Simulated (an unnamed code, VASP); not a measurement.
# ZnAg: VASP beside the unnamed code

```
CELL_PARAMETERS angstrom
3.09212 0.00000 0.00000
0.00000 3.09212 0.00000
0.00000 0.00000 3.09212
ATOMIC_POSITIONS crystal
Zn 0.50000 0.50000 0.50000
Ag 0.00000 0.00000 0.00000
```

Change from the starting cell: volume scaled by 0.9405, crystal datasets.

Alike in both runs: task electric field gradients; functional PBE; k mesh 12 × 12 × 12; occupations fermi-dirac, width 0.03 eV; no spin polarisation.

|  | VASP | unnamed code |
| --- | --- | --- |
| version | VASP 6.6.1 | unnamed code |
| potentials or method | VASP PAW PBE potentials, release 64 (Zn, Ag), cutoff 520 eV | all-electron PAW with datasets made for the crystal, scalar-relativistic |

|  | VASP | unnamed code | unnamed code less VASP |
| --- | --- | --- | --- |
| pressure (GPa) | 10.5 | 10.4 | -0.15 |
| Vzz of the field gradient on the site that differs most (V/Å²) | 0.0 | 0.0 | 0.00 |

The unnamed code ran all-electron here, so the differences hold the error of VASP's frozen core and of both bases. The unnamed code warned: «gradients_without_spin_orbit».
